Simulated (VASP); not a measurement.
# LaAlSi (I4_1md) in VASP: electric field gradients with PBEsol

Aim: the electric field gradients of LaAlSi with PBEsol.

Everything below comes from runs of VASP 6.6.1. Logs are shortened: lines on timing, memory, paths and dates and some standing lists are left out, and cuts for length are marked.

### 1 The cell of the first run

The structure is tetragonal, space group I4_1md (No. 109). Conventional cell: a = 4.276 Å, b = 4.276 Å, c = 14.619 Å, α = 90.00°, β = 90.00°, γ = 90.00°. La (site symmetry 2mm) has 6 Al at 3.24 to 3.26 Å and 6 Si at 3.24 to 3.26 Å and 8 La at 4.23 to 4.28 Å within 4.3 Å. Within 3.3 Å of Al (site symmetry 2mm) lie 3 Si at 2.44 to 2.46 Å and 6 La at 3.24 to 3.26 Å. Si (site symmetry 2mm) has 3 Al at 2.44 to 2.46 Å and 6 La at 3.24 to 3.26 Å within 3.3 Å.

### 2 Electric field gradients, PBEsol

File INCAR:

```
PREC     = Accurate       # precision mode
ENCUT    = 400            # plane-wave cutoff, eV
EDIFF    = 1E-8           # SCF threshold, eV
ISMEAR   = -1             # smearing method
SIGMA    = 0.15           # smearing width, eV
LREAL    = F              # projectors in reciprocal space
LASPH    = T              # aspherical terms in the spheres
NELM     = 200            # most SCF steps
ALGO     = Normal         # electronic algorithm
ISIF     = 2              # what is computed and relaxed
LWAVE    = F              # write WAVECAR
LCHARG   = F              # write CHGCAR
GGA      = PS             # functional
LEFG     = T            
NBANDS   = 27             # bands
GGA_COMPAT= F            
LMAXMIX  = 6              # l up to which the mixer works
```

File KPOINTS:

```
Automatic mesh
0
Gamma
  12 12 12
```

File POSCAR:

```
LaAlSi
1.0
   -2.1378533045      2.1378533045      7.3094763890
    2.1378533045     -2.1378533045      7.3094763890
    2.1378533045      2.1378533045     -7.3094763890
La Al Si
2 2 2
Direct
    0.3748990914      0.8748990914      0.5000000000
    0.6248990914      0.6248990914      0.0000000000
    0.2083677197      0.2083677197      0.0000000000
    0.9583677197      0.4583677197      0.5000000000
    0.7917321889      0.2917321889      0.5000000000
    0.0417321889      0.0417321889      0.0000000000
```

Potentials or basis: VASP PAW PBE potentials, release 64 (La, Al, Si).

The run is started by

```sh
$ cat potpaw_PBE.64/La/POTCAR potpaw_PBE.64/Al/POTCAR potpaw_PBE.64/Si/POTCAR > POTCAR
$ mpirun -np 1 vasp_std > vasp.out
```

OUTCAR:

```text
PREC = Accurate
   ENCUT = 400
   EDIFF = 1E-8
   ISMEAR = -1
   LREAL = F
   LASPH = T
   NELM = 200
   ISIF = 2
   GGA = PS

 ion  position               nearest neighbor table
   1  0.375  0.875  0.500-   3 3.24   3 3.24   6 3.24   6 3.24   5 3.26   5 3.26   5 3.26   5 3.26
                             4 3.26   4 3.26   4 3.26   4 3.26
   2  0.625  0.625  0.000-   4 3.24   4 3.24   5 3.24   5 3.24   6 3.26   6 3.26   6 3.26   6 3.26
                             3 3.26   3 3.26   3 3.26   3 3.26
   3  0.208  0.208  0.000-   6 2.44   5 2.46   5 2.46   1 3.24   1 3.24   2 3.26   2 3.26   2 3.26
                             2 3.26
   4  0.958  0.458  0.500-   5 2.44   6 2.46   6 2.46   2 3.24   2 3.24   1 3.26   1 3.26   1 3.26
                             1 3.26
   5  0.792  0.292  0.500-   4 2.44   3 2.46   3 2.46   2 3.24   2 3.24   1 3.26   1 3.26   1 3.26
                             1 3.26
   6  0.042  0.042  0.000-   3 2.44   4 2.46   4 2.46   1 3.24   1 3.24   2 3.26   2 3.26   2 3.26
                             2 3.26

  LATTYP: Found a body centered tetragonal cell.
 ALAT       =     4.2757066090
 C/A-ratio  =     3.4190729428

  Lattice vectors:

 A1 = (  -2.1378533045,   2.1378533045,   7.3094763890)
 A2 = (   2.1378533045,  -2.1378533045,   7.3094763890)
 A3 = (   2.1378533045,   2.1378533045,  -7.3094763890)

Analysis of symmetry for initial positions (statically):
=====================================================================
 Subroutine PRICEL returns:
 Original cell was already a primitive cell.

 Routine SETGRP: Setting up the symmetry group for a
 body centered tetragonal supercell.

 Subroutine GETGRP returns: Found  8 space group operations
 (whereof  4 operations were pure point group operations)
 out of a pool of 16 trial point group operations.

The static configuration has the point symmetry C_2v.
 The point group associated with its full space group is C_4v.

Analysis of symmetry for dynamics (positions and initial velocities):
=====================================================================
 Subroutine PRICEL returns:
 Original cell was already a primitive cell.

 Routine SETGRP: Setting up the symmetry group for a
 body centered tetragonal supercell.

 Subroutine GETGRP returns: Found  8 space group operations
 (whereof  4 operations were pure point group operations)
 out of a pool of 16 trial point group operations.

The dynamic configuration has the point symmetry C_2v.
 The point group associated with its full space group is C_4v.

 Subroutine INISYM returns: Found  8 space group operations
 (whereof  4 operations are pure point group operations),
 and found     1 'primitive' translations

----------------------------------------------------------------------------------------

                                     Primitive cell

  volume of cell :     133.6294

  direct lattice vectors                    reciprocal lattice vectors
    -2.137853305  2.137853305  7.309476389     0.000000000  0.233879471  0.068404353
     2.137853305 -2.137853305  7.309476389     0.233879471  0.000000000  0.068404353
     2.137853305  2.137853305 -7.309476389     0.233879471  0.233879471  0.000000000

  length of vectors
     7.910074499  7.910074499  7.910074499     0.243677579  0.243677579  0.330755520

  position of ions in fractional coordinates (direct lattice)
     0.374899091  0.874899091  0.500000000
     0.624899091  0.624899091  0.000000000
     0.208367720  0.208367720  0.000000000
     0.958367720  0.458367720  0.500000000
     0.791732189  0.291732189  0.500000000
     0.041732189  0.041732189  0.000000000

  ion indices of the primitive-cell ions
   primitive index   ion index
                 1           1
                 2           2
                 3           3
                 4           4
                 5           5
                 6           6

[... 70 lines left out ...]
   NELM   =    200;   NELMIN=  2; NELMDL= -5     # of ELM steps
   EDIFF  = 0.1E-07   stopping-criterion for ELM
   LREAL  =      F    real-space projection
   EDIFFG = 0.1E-06   stopping-criterion for IOM
   NSW    =      0    number of steps for IOM
   IBRION =     -1    ionic relax: 0-MD 1-quasi-New 2-CG
   NFREE  =      0    steps in history (QN), initial steepest desc. (CG)
   ISIF   =      2    stress and relaxation
   ISYM   =      2    0-nonsym 1-usesym 2-fastsym
   POTIM  = 0.5000    time-step for ionic-motion
   TEBEG  =    0.0;   TEEND  =   0.0 temperature during run
   PSTRESS=    0.0 pullay stress
   NELECT =      36.0000    total number of electrons
   NUPDOWN=      -1.0000    fix difference up-down
   EMIN   =  10.00;   EMAX   =-10.00  energy-range for DOS
   EFERMI =   0.00;   METHOD = LEGACY
   ISMEAR =    -1;   SIGMA  =   0.15  broadening in eV -4-tet -1-fermi 0-gaus
   EFERMI_NEDOS =   21; number of points for ismear=-14 and -15
   IALGO  =     38    algorithm
   IMIX   =      4    mixing-type and parameters
     AMIX     =   0.40;   BMIX     =  1.00
     AMIX_MAG =   1.60;   BMIX_MAG =  1.00
  volume/ion in A,a.u.               =      22.27       150.30
  Fermi-wavevector in a.u.,A,eV,Ry     =   1.057325  1.998054 15.210431  1.117935
  Thomas-Fermi vector in A             =   2.192593
   LORBIT       =      0    0 simple, 1 ext, 2 COOP (PROOUT), +10 PAW based schemes
   GGA     = PS    functional components
   LHFCALC =     F    Hartree Fock is set to
   AEXX    =    0.0000 exact exchange contribution
   IVDW    =     0    specifies the selected vdW correction
   LEPSILON=     F    determine dielectric tensor
   LRPA    =     F    only Hartree local field effects (RPA)
 non-spin polarized calculation
  energy-cutoff  :      400.00
  volume of cell :      133.63
 maximum number of plane-waves:      2446
 NGX is ok and might be reduce to    54
   NGX = 25   NGY = 25   NGZ = 25

 number of electron      36.0000001 magnetization

 Free energy of the ion-electron system (eV)
  ---------------------------------------------------
  ext. energy  EPLUGINS =         0.00000000
  ---------------------------------------------------
  free energy    TOTEN  =       -34.63404317 eV

  energy without entropy =      -34.50755785  energy(sigma->0) =      -34.57080051

 E-fermi :   8.0967     XC(G=0): -10.2300

 val. band max:        8.0917102641   @ k =  -0.1667   0.5000   0.1667
 cond. band min:       8.1055280987   @ k =  -0.2500   0.5000   0.2500
 fundamental gap:      0.0138178345
 Fermi energy:         8.0967417592

 k-point     1 :       0.0000    0.0000    0.0000
  band No.  band energies     occupation
      1     -24.2483      2.00000
      2     -24.2136      2.00000
      3      -8.3267      2.00000
      4      -7.9377      2.00000
      5      -7.9377      2.00000
      6      -7.9203      2.00000
[... 709 lines left out ...]
     26      10.4465      0.00000
     27      10.5335      0.00000

 [... further k-points ...]

------------------------ aborting loop because EDIFF is reached ----------------------------------------

  FORCE on cell =-STRESS in cart. coord.  units (eV):
  Direction    XX          YY          ZZ          XY          YZ          ZX
  --------------------------------------------------------------------------------------
  -------------------------------------------------------------------------------------
  Total       -0.0194742     -0.0194742      0.0139872      0.0000000      0.0000000      0.0000000
  in kB       -0.2334896     -0.2334896      0.1677026      0.0000000      0.0000000      0.0000000
  external PRESSURE =      -0.0997589 kB  Pullay stress =       0.0000000 kB

 VOLUME and BASIS-vectors are now :
 -----------------------------------------------------------------------------
  energy-cutoff  :      400.00
  volume of cell :      133.63
      direct lattice vectors                 reciprocal lattice vectors
    -2.137853305  2.137853305  7.309476389     0.000000000  0.233879471  0.068404353
     2.137853305 -2.137853305  7.309476389     0.233879471  0.000000000  0.068404353
     2.137853305  2.137853305 -7.309476389     0.233879471  0.233879471  0.000000000

 POSITION                                       TOTAL-FORCE (eV/Angst)
 -----------------------------------------------------------------------------------
      2.13785      0.00000      5.48063        -0.000000      0.000000     -0.000951
      0.00000      0.00000      9.13537         0.000000     -0.000000     -0.000951
      0.00000      0.00000      3.04612         0.000000     -0.000000      0.001974
      0.00000      2.13785      6.70086        -0.000000      0.000000      0.001974
      0.00000      2.13785      4.26482         0.000000      0.000000     -0.001023
      0.00000      0.00000      0.61008         0.000000      0.000000     -0.001023
 -----------------------------------------------------------------------------------
    total drift:                                0.000000      0.000000     -0.000118

  FREE ENERGIE OF THE ION-ELECTRON SYSTEM (eV)
  ---------------------------------------------------
  free  energy   TOTEN  =       -34.6340431704 eV

  energy  without entropy=      -34.5075578494  energy(sigma->0) =      -34.57080051

 Electric field gradients (V/A^2)
---------------------------------------------------------------------
 ion       V_xx      V_yy      V_zz      V_xy      V_xz      V_yz
---------------------------------------------------------------------
   1      -1.902    10.621    -8.719    -0.000    -0.000    -0.000
   2      10.621    -1.902    -8.719    -0.000    -0.000    -0.000
   3       0.091     1.189    -1.280     0.000     0.000     0.000
   4       1.189     0.091    -1.280     0.000     0.000     0.000
   5      -8.512     7.489     1.023    -0.000    -0.000    -0.000
   6       7.489    -8.512     1.023    -0.000    -0.000    -0.000
---------------------------------------------------------------------

 Electric field gradients after diagonalization (V/A^2)
 (convention: |V_zz| > |V_xx| > |V_yy|)
----------------------------------------------------------------------
 ion       V_xx      V_yy      V_zz     asymmetry (V_yy - V_xx)/ V_zz
----------------------------------------------------------------------
   1      -8.719    -1.902    10.621       0.642
   2      -8.719    -1.902    10.621       0.642
   3       1.189     0.091    -1.280       0.858
   4       1.189     0.091    -1.280       0.858
   5       7.489     1.023    -8.512       0.760
   6       7.489     1.023    -8.512       0.760
----------------------------------------------------------------------

           NMR quadrupolar parameters

 Cq : quadrupolar parameter    Cq=e*Q*V_zz/h
 eta: asymmetry parameters     (V_yy - V_xx)/ V_zz
 Q  : nuclear electric quadrupole moment in mb (millibarn)
----------------------------------------------------------------------
 ion       Cq(MHz)       eta       Q (mb)
----------------------------------------------------------------------
   1       0.026       0.642       1.000
   2       0.026       0.642       1.000
   3      -0.003       0.858       1.000
   4      -0.003       0.858       1.000
   5      -0.021       0.760       1.000
   6      -0.021       0.760       1.000
----------------------------------------------------------------------
```

It took 15 min on 1 thread of Intel Xeon 6975P-C (Granite Rapids), shared host; peak memory 0.7 GiB.

Results:

```
Free energy                             : -34.6340 eV
Pressure                                : 0.0 GPa
Band gap on the k mesh                  : zero (bands 18 and 19 overlap by 0.06 eV)
Largest electric field gradient by atom : La +10.6; Al -1.3; Si -8.5 V/Å²
```

Levels at points of the mesh, in eV from the Fermi level:
```tsv
k point	band 16	band 17	band 18	band 19	band 20	band 21
(0.00, 0.00, 0.00)	-1.31	-1.31	-0.54	0.34	0.68	1.17
(0.50, 0.00, 0.00)	-1.37	-0.92	-0.42	0.19	0.58	1.10
(0.50, 0.50, 0.00)	-2.17	-1.04	-1.04	1.23	1.23	2.02
(0.50, 0.50, 0.50)	-1.45	-1.36	-1.36	1.20	1.20	1.50
```

Electric field gradients, principal values (V/Å²):
```
atom   least  middle  greatest (by size)
1 La  -1.902  -8.719              10.621
2 La  -1.902  -8.719              10.621
3 Al   0.091   1.189              -1.280
4 Al   0.091   1.189              -1.280
5 Si   1.023   7.489              -8.512
6 Si   1.023   7.489              -8.512
```

Caveat: without QUAD_EFG the Cq values of the log hold for a quadrupole moment of 1 mb, not for the nuclei; the PAW data sets were made with another functional, which shifts forces and pressure a little; spin-orbit coupling is left out, which moves the levels of the heavy elements.
